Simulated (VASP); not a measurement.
Wanted: the native input for a VASP 6.6.1 run.

| Property | Result |
| --- | --- |
| Task | single point |
| Functional | PBE |
| Potentials or basis | VASP PAW PBE potentials, release 64 (C, Rb_sv, Pd) |
| Cutoff | 520 eV |
| k mesh | 2 × 2 × 3 |
| Occupations | methfessel-paxton, width 0.15 eV |
| Spin | no spin polarisation |
| Dipole correction | no |
| Further INCAR settings | LREAL = Auto; ALGO = Fast; EDIFF = 1e-06; NBANDS = 85 |

The structure of Rb8Pd4C7 (a cell with a defect) lies in POSCAR:

```
Rb8Pd4C7
1.0
    5.3968709100      9.3476546300      0.0000000000
   -5.3968720000      9.3476552500      0.0000000000
    0.0000000000      0.0000000000      5.3270700000
C Rb Pd
7 8 4
Direct
    0.0002673488     -0.0005077299      0.4632293174
    0.0000809257      0.4995834153      0.3787359655
    0.0002913386      0.4994762368      0.6181934910
    0.5003515673     -0.0006650485      0.3785827857
    0.5002285590     -0.0004621272      0.6180401234
    0.5003514299      0.4995547563      0.3788662435
    0.5002228833      0.4994910621      0.6183237690
    0.1661970475      0.1654252706      0.2820250156
    0.3335952444      0.3328399247      0.7241868419
    0.1661891358      0.6676390162      0.2819998611
    0.3306049684      0.8343220548      0.7154024633
    0.6684172664      0.1654083515      0.2818851639
    0.8350631789      0.3298674081      0.7152785678
    0.6669140028      0.6661751068      0.2726491298
    0.8350815961      0.8343163546      0.7153268119
    0.0002798018     -0.0005126944      0.0318893876
    0.0002390405      0.4995015763     -0.0015757255
    0.5002638664     -0.0005111279     -0.0017367896
    0.5002613508      0.4994950652     -0.0014585879
```

One way to write it, as run:

INCAR

```
ALGO = Fast
EDIFF = 1E-6
ENCUT = 520
GGA = PE
ISIF = 2
ISMEAR = 1
LASPH = True
LCHARG = False
LREAL = Auto
LWAVE = False
NBANDS = 85
NELM = 80
PREC = Accurate
SIGMA = 0.15
```

KPOINTS

```
k-points
0
Gamma
  2 2 3
```

Potentials or basis: VASP PAW PBE potentials, release 64 (C, Rb_sv, Pd).

Command:

```sh
$ cat potpaw_PBE.64/C/POTCAR potpaw_PBE.64/Rb_sv/POTCAR potpaw_PBE.64/Pd/POTCAR > POTCAR
$ mpirun -np 1 vasp_std > vasp.out
```

Results of the run:

```
Pressure               : -1.1 GPa
Largest force          : 1.712 eV/Å
Band gap on the k mesh : none (metal or under the smearing width)
```

Caveat: the k mesh is coarse (spacing up to 0.39 Å⁻¹), so the values aren't converged.

Wall time 12 min on 1 thread of Intel(R) Xeon(R) 6975P-C (Granite Rapids), with other jobs on the host, peak memory 0.67 GiB.
